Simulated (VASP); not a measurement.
# ScZn3 (Fm-3m) in VASP: notebook

ScZn3 is run at these levels: r2SCAN; tasks: single point, relaxation of cell and atoms.

Everything below comes from runs of VASP 6.6.1. Logs are shortened: lines on timing, memory, paths and dates and some standing lists are left out, and cuts for length are marked.

**1. The cell of the first run**

Symmetry: Fm-3m, No. 225, cubic system. Conventional cell: a = 6.299 Å, b = 6.299 Å, c = 6.299 Å, α = 90.00°, β = 90.00°, γ = 90.00°. Sc (site symmetry m-3m) has 14 Zn at 2.73 to 3.15 Å within 3.6 Å. Within 3.6 Å of Zn (site symmetry -43m) lie 4 Sc at 2.73 Å and 10 Zn at 2.73 to 3.15 Å. Zn (site symmetry m-3m) has 8 Zn at 2.73 Å and 6 Sc at 3.15 Å within 3.6 Å.

**2. Single point, r2SCAN**

File POSCAR:

```
ScZn3
1.0
    4.4541765388      0.0000000000      0.0000000000
    2.2270882694      3.8574300355      0.0000000000
    2.2270882694      1.2858100118      3.6368199148
Sc Zn
1 3
Direct
    0.0000000000      0.0000000000      0.0000000000
    0.2500000000      0.2500000000      0.2500000000
    0.7500000000      0.7500000000      0.7500000000
    0.5000000000      0.5000000000      0.5000000000
```

File INCAR.step1:

```
PREC = Accurate
ENCUT = 520
ISMEAR = 0
SIGMA = 0.1
LREAL = False
LASPH = True
NELM = 80
NBANDS = 32
GGA = PE
ALGO = Normal
EDIFF = 1E-4
LWAVE = True
LCHARG = False
```

File INCAR.step2:

```
PREC = Accurate
ENCUT = 520
EDIFF = 1E-6
ISMEAR = 0
SIGMA = 0.1
LREAL = False
LASPH = True
NELM = 80
ALGO = Normal
ISIF = 2
LWAVE = False
LCHARG = True
METAGGA = R2SCAN
LMIXTAU = True
LELF = True
LVHAR = True
NBANDS = 32
ISTART = 1
```

File KPOINTS:

```
Automatic mesh
0
Gamma
  6 6 6
```

Potentials or basis: VASP PAW PBE potentials, release 64 (Sc_sv, Zn).

Run with:

```console
> cat potpaw_PBE.64/Sc_sv/POTCAR potpaw_PBE.64/Zn/POTCAR > POTCAR
> cp INCAR.step1 INCAR
> mpirun -np 1 vasp_std > vasp.out
> cp INCAR.step2 INCAR
> mpirun -np 1 vasp_std > vasp.out
```

OUTCAR:

```text
PREC = Accurate
   ENCUT = 520
   EDIFF = 1E-6
   ISMEAR = 0
   LREAL = False
   LASPH = True
   NELM = 80
   ISIF = 2
   METAGGA = R2SCAN
   ISTART = 1

 ion  position               nearest neighbor table
   1  0.000  0.000  0.000-   3 2.73   2 2.73   3 2.73   2 2.73   3 2.73   2 2.73   3 2.73   2 2.73
                             4 3.15   4 3.15   4 3.15   4 3.15   4 3.15   4 3.15
   2  0.250  0.250  0.250-   1 2.73   4 2.73   4 2.73   1 2.73   1 2.73   4 2.73   1 2.73   4 2.73

   3  0.750  0.750  0.750-   4 2.73   1 2.73   4 2.73   1 2.73   4 2.73   1 2.73   4 2.73   1 2.73

   4  0.500  0.500  0.500-   2 2.73   3 2.73   3 2.73   2 2.73   2 2.73   3 2.73   2 2.73   3 2.73
                             1 3.15   1 3.15   1 3.15   1 3.15   1 3.15   1 3.15

  LATTYP: Found a face centered cubic cell.
 ALAT       =     6.2991568703

  Lattice vectors:

 A1 = (   4.4541765388,   0.0000000000,   0.0000000000)
 A2 = (   2.2270882694,   3.8574300355,   0.0000000000)
 A3 = (   2.2270882694,   1.2858100118,   3.6368199148)

Analysis of symmetry for initial positions (statically):
=====================================================================
 Subroutine PRICEL returns:
 Original cell was already a primitive cell.

 Routine SETGRP: Setting up the symmetry group for a
 face centered cubic supercell.

 Subroutine GETGRP returns: Found 48 space group operations
 (whereof 48 operations were pure point group operations)
 out of a pool of 48 trial point group operations.

The static configuration has the point symmetry O_h .

Analysis of symmetry for dynamics (positions and initial velocities):
=====================================================================
 Subroutine PRICEL returns:
 Original cell was already a primitive cell.

 Routine SETGRP: Setting up the symmetry group for a
 face centered cubic supercell.

 Subroutine GETGRP returns: Found 48 space group operations
 (whereof 48 operations were pure point group operations)
 out of a pool of 48 trial point group operations.

The dynamic configuration has the point symmetry O_h .

 Subroutine INISYM returns: Found 48 space group operations
 (whereof 48 operations are pure point group operations),
 and found     1 'primitive' translations

----------------------------------------------------------------------------------------

                                     Primitive cell

  volume of cell :      62.4867

  direct lattice vectors                    reciprocal lattice vectors
     4.454176539  0.000000000  0.000000000     0.224508389 -0.129619979 -0.091655166
     2.227088269  3.857430036  0.000000000     0.000000000  0.259239958 -0.091655166
     2.227088269  1.285810012  3.636819915     0.000000000  0.000000000  0.274965498

  length of vectors
     4.454176539  4.454176539  4.454176539     0.274965498  0.274965498  0.274965498

  position of ions in fractional coordinates (direct lattice)
     0.000000000  0.000000000  0.000000000
     0.250000000  0.250000000  0.250000000
     0.750000000  0.750000000  0.750000000
     0.500000000  0.500000000  0.500000000

  ion indices of the primitive-cell ions
   primitive index   ion index
                 1           1
                 2           2
                 3           3
                 4           4

----------------------------------------------------------------------------------------

 KPOINTS: Automatic mesh

Automatic generation of k-mesh.
 Grid dimensions read from file:
 generate k-points for:    6    6    6

 Generating k-lattice:

  Cartesian coordinates                     Fractional coordinates (reciprocal lattice)
     0.037418065 -0.021603330 -0.015275861     0.166666667  0.000000000  0.000000000
     0.000000000  0.043206660 -0.015275861     0.000000000  0.166666667 -0.000000000
     0.000000000  0.000000000  0.045827583     0.000000000  0.000000000  0.166666667

  Length of vectors
     0.045827583  0.045827583  0.045827583

  Shift w.r.t. Gamma in fractional coordinates (k-lattice)
     0.000000000  0.000000000  0.000000000

 Subroutine IBZKPT returns following result:
 ===========================================

 Found     16 irreducible k-points:

 Following reciprocal coordinates:
            Coordinates               Weight
  0.000000  0.000000  0.000000      1.000000
  0.166667  0.000000  0.000000      8.000000
  0.333333  0.000000 -0.000000      8.000000
  0.500000  0.000000 -0.000000      4.000000
  0.166667  0.166667  0.000000      6.000000
  0.333333  0.166667  0.000000     24.000000
[... 8 lines left out ...]
 -0.333333  0.333333  0.166667     24.000000
 -0.333333  0.500000  0.166667     12.000000
   k-points           NKPTS =     16   k-points in BZ     NKDIM =     16   number of bands    NBANDS=     32
   number of dos      NEDOS =    301   number of ions     NIONS =      4
   total plane-waves  NPLWV =  46656
   dimension x,y,z NGX =    36 NGY =   36 NGZ =   36
   dimension x,y,z NGXF=    72 NGYF=   72 NGZF=   72
   ions per type =               1   3
   NGX,Y,Z   is equivalent  to a cutoff of  13.44, 13.44, 13.44 a.u.
   NGXF,Y,Z  is equivalent  to a cutoff of  26.87, 26.87, 26.87 a.u.
 SYSTEM =  unknown system
   PREC   = accura    normal or accurate (medium, high low for compatibility)
   ISTART =      1    job   : 0-new  1-cont  2-samecut
   ICHARG =      0    charge: 1-file 2-atom 10-const
   ISPIN  =      1    spin polarized calculation?
   LNONCOLLINEAR =      F non collinear calculations
   LSORBIT =      F    spin-orbit coupling
   LASPH  =      T    aspherical Exc in radial PAW
   ENCUT  =  520.0 eV  38.22 Ry    6.18 a.u.   8.28  8.28  8.28*2*pi/ulx,y,z
   NELM   =     80;   NELMIN=  2; NELMDL=  0     # of ELM steps
   EDIFF  = 0.1E-05   stopping-criterion for ELM
   LREAL  =      F    real-space projection
   EDIFFG = 0.1E-04   stopping-criterion for IOM
   NSW    =      0    number of steps for IOM
   IBRION =     -1    ionic relax: 0-MD 1-quasi-New 2-CG
   NFREE  =      0    steps in history (QN), initial steepest desc. (CG)
   ISIF   =      2    stress and relaxation
   ISYM   =      2    0-nonsym 1-usesym 2-fastsym
   POTIM  = 0.5000    time-step for ionic-motion
   TEBEG  =    0.0;   TEEND  =   0.0 temperature during run
   PSTRESS=    0.0 pullay stress
   NELECT =      47.0000    total number of electrons
   NUPDOWN=      -1.0000    fix difference up-down
   EMIN   =  10.00;   EMAX   =-10.00  energy-range for DOS
   EFERMI =   0.00;   METHOD = LEGACY
   ISMEAR =     0;   SIGMA  =   0.10  broadening in eV -4-tet -1-fermi 0-gaus
   EFERMI_NEDOS =   21; number of points for ismear=-14 and -15
   IALGO  =     38    algorithm
   IMIX   =      4    mixing-type and parameters
     AMIX     =   0.40;   BMIX     =  1.00
     AMIX_MAG =   1.60;   BMIX_MAG =  1.00
  volume/ion in A,a.u.               =      15.62       105.42
  Fermi-wavevector in a.u.,A,eV,Ry     =   1.488830  2.813480 30.158863  2.216614
  Thomas-Fermi vector in A             =   2.601815
   LORBIT       =      0    0 simple, 1 ext, 2 COOP (PROOUT), +10 PAW based schemes
   METAGGA = R2SCAN    functional components
   LHFCALC =     F    Hartree Fock is set to
   AEXX    =    0.0000 exact exchange contribution
   IVDW    =     0    specifies the selected vdW correction
   LEPSILON=     F    determine dielectric tensor
   LRPA    =     F    only Hartree local field effects (RPA)
 non-spin polarized calculation
 Gauss-broadening in eV      SIGMA  =   0.10
  energy-cutoff  :      520.00
  volume of cell :       62.49
 maximum number of plane-waves:      1700
 NGX is ok and might be reduce to    36
   NGX = 17   NGY = 17   NGZ = 17

 number of electron      46.9999961 magnetization

 Free energy of the ion-electron system (eV)
  ---------------------------------------------------
  ext. energy  EPLUGINS =         0.00000000
  ---------------------------------------------------
  free energy    TOTEN  =       -39.31401223 eV

  energy without entropy =      -39.30385190  energy(sigma->0) =      -39.30893207

 E-fermi :   3.9243     XC(G=0): -12.6077

 val. band max:        3.8900921907   @ k =   0.5000   0.3333   0.1667
 cond. band min:       3.9298770588   @ k =  -0.1667   0.1667  -0.0000
 fundamental gap:      0.0397848681
 Fermi energy:         3.9243145509

 k-point     1 :       0.0000    0.0000    0.0000
  band No.  band energies     occupation
      1     -47.7126      2.00000
      2     -25.4333      2.00000
      3     -25.4332      2.00000
      4     -25.4332      2.00000
      5      -6.0376      2.00000
      6      -4.4295      2.00000
[... 24 lines left out ...]
     31      10.7159      0.00000
     32      10.7160      0.00000

 k-point     2 :       0.1667    0.0000    0.0000
  band No.  band energies     occupation
      1     -47.7123      2.00000
      2     -25.4390      2.00000
      3     -25.4341      2.00000
      4     -25.4340      2.00000
      5      -5.6862      2.00000
      6      -4.3686      2.00000
[... 24 lines left out ...]
     31       9.4384      0.00000
     32       9.4385      0.00000

 k-point     3 :       0.3333    0.0000   -0.0000
  band No.  band energies     occupation
      1     -47.7117      2.00000
      2     -25.4504      2.00000
      3     -25.4356      2.00000
      4     -25.4356      2.00000
      5      -4.7757      2.00000
      6      -4.2179      2.00000
[... 24 lines left out ...]
     31       9.2560      0.00000
     32       9.7089      0.00000

 k-point     4 :       0.5000    0.0000   -0.0000
  band No.  band energies     occupation
      1     -47.7114      2.00000
      2     -25.4560      2.00000
      3     -25.4364      2.00000
      4     -25.4363      2.00000
      5      -4.2749      2.00000
      6      -4.1537      2.00000
[... 24 lines left out ...]
     31       9.5906      0.00000
     32      10.8795      0.00000

 k-point     5 :       0.1667    0.1667    0.0000
  band No.  band energies     occupation
      1     -47.7122      2.00000
      2     -25.4391      2.00000
      3     -25.4352      2.00000
      4     -25.4351      2.00000
      5      -5.5709      2.00000
      6      -4.3645      2.00000
[... 304 lines left out ...]
     31      14.4888      0.00000
     32      14.4890      0.00000

 k-point    14 :       0.5000    0.3333    0.1667
  band No.  band energies     occupation
      1     -47.7113      2.00000
      2     -25.4504      2.00000
      3     -25.4421      2.00000
      4     -25.4381      2.00000
      5      -4.4239      2.00000
      6      -4.2977      2.00000
[... 24 lines left out ...]
     31      10.3162      0.00000
     32      11.6032      0.00000

 k-point    15 :      -0.3333    0.3333    0.1667
  band No.  band energies     occupation
      1     -47.7111      2.00000
      2     -25.4507      2.00000
      3     -25.4451      2.00000
      4     -25.4392      2.00000
      5      -4.3266      2.00000
      6      -4.3002      2.00000
[... 24 lines left out ...]
     31      11.2614      0.00000
     32      11.9380      0.00000

 k-point    16 :      -0.3333    0.5000    0.1667
  band No.  band energies     occupation
      1     -47.7110      2.00000
      2     -25.4517      2.00000
      3     -25.4444      2.00000
      4     -25.4410      2.00000
      5      -4.3855      2.00000
      6      -4.3807      2.00000
[... 24 lines left out ...]
     31      11.1265      0.00000
     32      12.5233      0.00000

------------------------ aborting loop because EDIFF is reached ----------------------------------------

  FORCE on cell =-STRESS in cart. coord.  units (eV):
  Direction    XX          YY          ZZ          XY          YZ          ZX
  --------------------------------------------------------------------------------------
  -------------------------------------------------------------------------------------
  Total        0.1963590      0.1963590      0.1963590     -0.0000000     -0.0000000      0.0000000
  in kB        5.0347067      5.0347067      5.0347067     -0.0000000     -0.0000000      0.0000000
  external PRESSURE =       5.0347067 kB  Pullay stress =       0.0000000 kB

 VOLUME and BASIS-vectors are now :
 -----------------------------------------------------------------------------
  energy-cutoff  :      520.00
  volume of cell :       62.49
      direct lattice vectors                 reciprocal lattice vectors
     4.454176539  0.000000000  0.000000000     0.224508389 -0.129619979 -0.091655166
     2.227088269  3.857430036  0.000000000     0.000000000  0.259239958 -0.091655166
     2.227088269  1.285810012  3.636819915     0.000000000  0.000000000  0.274965498

 POSITION                                       TOTAL-FORCE (eV/Angst)
 -----------------------------------------------------------------------------------
      0.00000      0.00000      0.00000        -0.000000      0.000000      0.000000
      2.22709      1.28581      0.90920        -0.000000      0.000000      0.000000
      6.68126      3.85743      2.72761         0.000000     -0.000000     -0.000000
      4.45418      2.57162      1.81841        -0.000000      0.000000      0.000000
 -----------------------------------------------------------------------------------
    total drift:                                0.000000      0.000000      0.000000

  FREE ENERGIE OF THE ION-ELECTRON SYSTEM (eV)
  ---------------------------------------------------
  free  energy   TOTEN  =       -39.3140122298 eV

  energy  without entropy=      -39.3038519046  energy(sigma->0) =      -39.30893207
```

Wall time 2.1 min (1 thread of Intel Xeon 6975P-C, shared host); peak memory 0.23 GiB.

What came out:

```yaml
Free_energy: -39.3140 eV
Pressure: 0.5 GPa
```

Levels at points of the mesh, in eV from the Fermi level:
| k point | band 19 | band 20 | band 21 | band 22 | band 23 | band 24 | band 25 | band 26 | band 27 | band 28 |
| --- | --- | --- | --- | --- | --- | --- | --- | --- | --- | --- |
| (0.00, 0.00, 0.00) | -7.36 | -7.36 | -0.83 | -0.83 | -0.83 | 1.75 | 1.75 | 1.90 | 3.07 | 3.07 |
| (0.50, 0.00, 0.00) | -7.29 | -6.62 | -6.32 | -1.21 | -1.21 | 1.38 | 1.49 | 1.83 | 1.83 | 2.68 |
| (0.50, 0.50, 0.00) | -7.28 | -5.63 | -5.49 | -2.82 | -1.91 | -1.91 | 1.56 | 1.83 | 1.83 | 2.06 |

Caveat: the PAW data sets were made with another functional, which shifts forces and pressure a little.

**3. Relaxation of cell and atoms, r2SCAN**

This run uses another cell than the first one, of 15.72 Å³/atom, 1.007 times its volume.

File POSCAR:

```
ScZn3
1.0
    4.4638070000      0.0000000000      0.0000000000
    2.2319035000      3.8657702596      0.0000000000
    2.2319035000      1.2885900865      3.6446831534
Sc Zn
1 3
Direct
    0.0000000000      0.0000000000      0.0000000000
    0.2500000000      0.2500000000      0.2500000000
    0.7500000000      0.7500000000      0.7500000000
    0.5000000000      0.5000000000      0.5000000000
```

File INCAR.step1:

```
SYSTEM = ScZn3
PREC = Accurate
ENCUT = 600
ISMEAR = 0
SIGMA = 0.1
LREAL = .FALSE.
LASPH = .TRUE.
NELM = 80
GGA = PE
ALGO = Normal
EDIFF = 1E-4
LWAVE = .TRUE.
LCHARG = .FALSE.
```

File INCAR.step2:

```
SYSTEM = ScZn3
PREC = Accurate
ENCUT = 600
EDIFF = 1E-6
ISMEAR = 0
SIGMA = 0.1
LREAL = .FALSE.
LASPH = .TRUE.
NELM = 80
ALGO = Normal
ISIF = 3
LWAVE = .FALSE.
LCHARG = .FALSE.
METAGGA = R2SCAN
LMIXTAU = .TRUE.
IBRION = 2
NSW = 80
EDIFFG = -0.03
ISTART = 1
```

File KPOINTS:

```
Automatic mesh
0
G
  6 6 6
  0 0 0
```

Potentials or basis: VASP PAW PBE potentials, release 64 (Sc_sv, Zn).

Run with:

```console
> cat potpaw_PBE.64/Sc_sv/POTCAR potpaw_PBE.64/Zn/POTCAR > POTCAR
> cp INCAR.step1 INCAR
> mpirun -np 1 vasp_std > vasp.out
> cp INCAR.step2 INCAR
> mpirun -np 1 vasp_std > vasp.out
```

Wall time 1.8 min (1 thread of Intel Xeon 6975P-C, shared host); peak memory 0.23 GiB.

Results (log left out):

| Item | Value |
| --- | --- |
| Free energy | -39.3160 eV |
| Pressure after relaxing | -0.2 GPa |

Final structure:
```cif
data_structure
_symmetry_space_group_name_H-M 'P 1'
_symmetry_Int_Tables_number 1
_cell_length_a 4.4638
_cell_length_b 4.4638
_cell_length_c 4.4638
_cell_angle_alpha 60.000
_cell_angle_beta 60.000
_cell_angle_gamma 60.000
_cell_volume 62.89
loop_
_atom_site_label
_atom_site_type_symbol
_atom_site_fract_x
_atom_site_fract_y
_atom_site_fract_z
_atom_site_occupancy
Sc1 Sc 0.00000 0.00000 0.00000 1
Zn1 Zn 0.25000 0.25000 0.25000 1
Zn2 Zn 0.75000 0.75000 0.75000 1
Zn3 Zn 0.50000 0.50000 0.50000 1
```

Levels at points of the mesh, in eV from the Fermi level:
| k point | band 20 | band 21 | band 22 | band 23 | band 24 | band 25 | band 26 | band 27 |
| --- | --- | --- | --- | --- | --- | --- | --- | --- |
| (0.00, 0.00, 0.00) | -7.35 | -0.83 | -0.83 | -0.83 | 1.74 | 1.74 | 1.87 | 3.05 |
| (0.50, 0.00, 0.00) | -6.59 | -6.31 | -1.20 | -1.20 | 1.37 | 1.46 | 1.82 | 1.82 |
| (0.50, 0.50, 0.00) | -5.61 | -5.48 | -2.82 | -1.90 | -1.90 | 1.54 | 1.82 | 1.82 |

Caveat: the relaxation stopped at its first step, so nothing moved; the PAW data sets were made with another functional, which shifts forces and pressure a little.
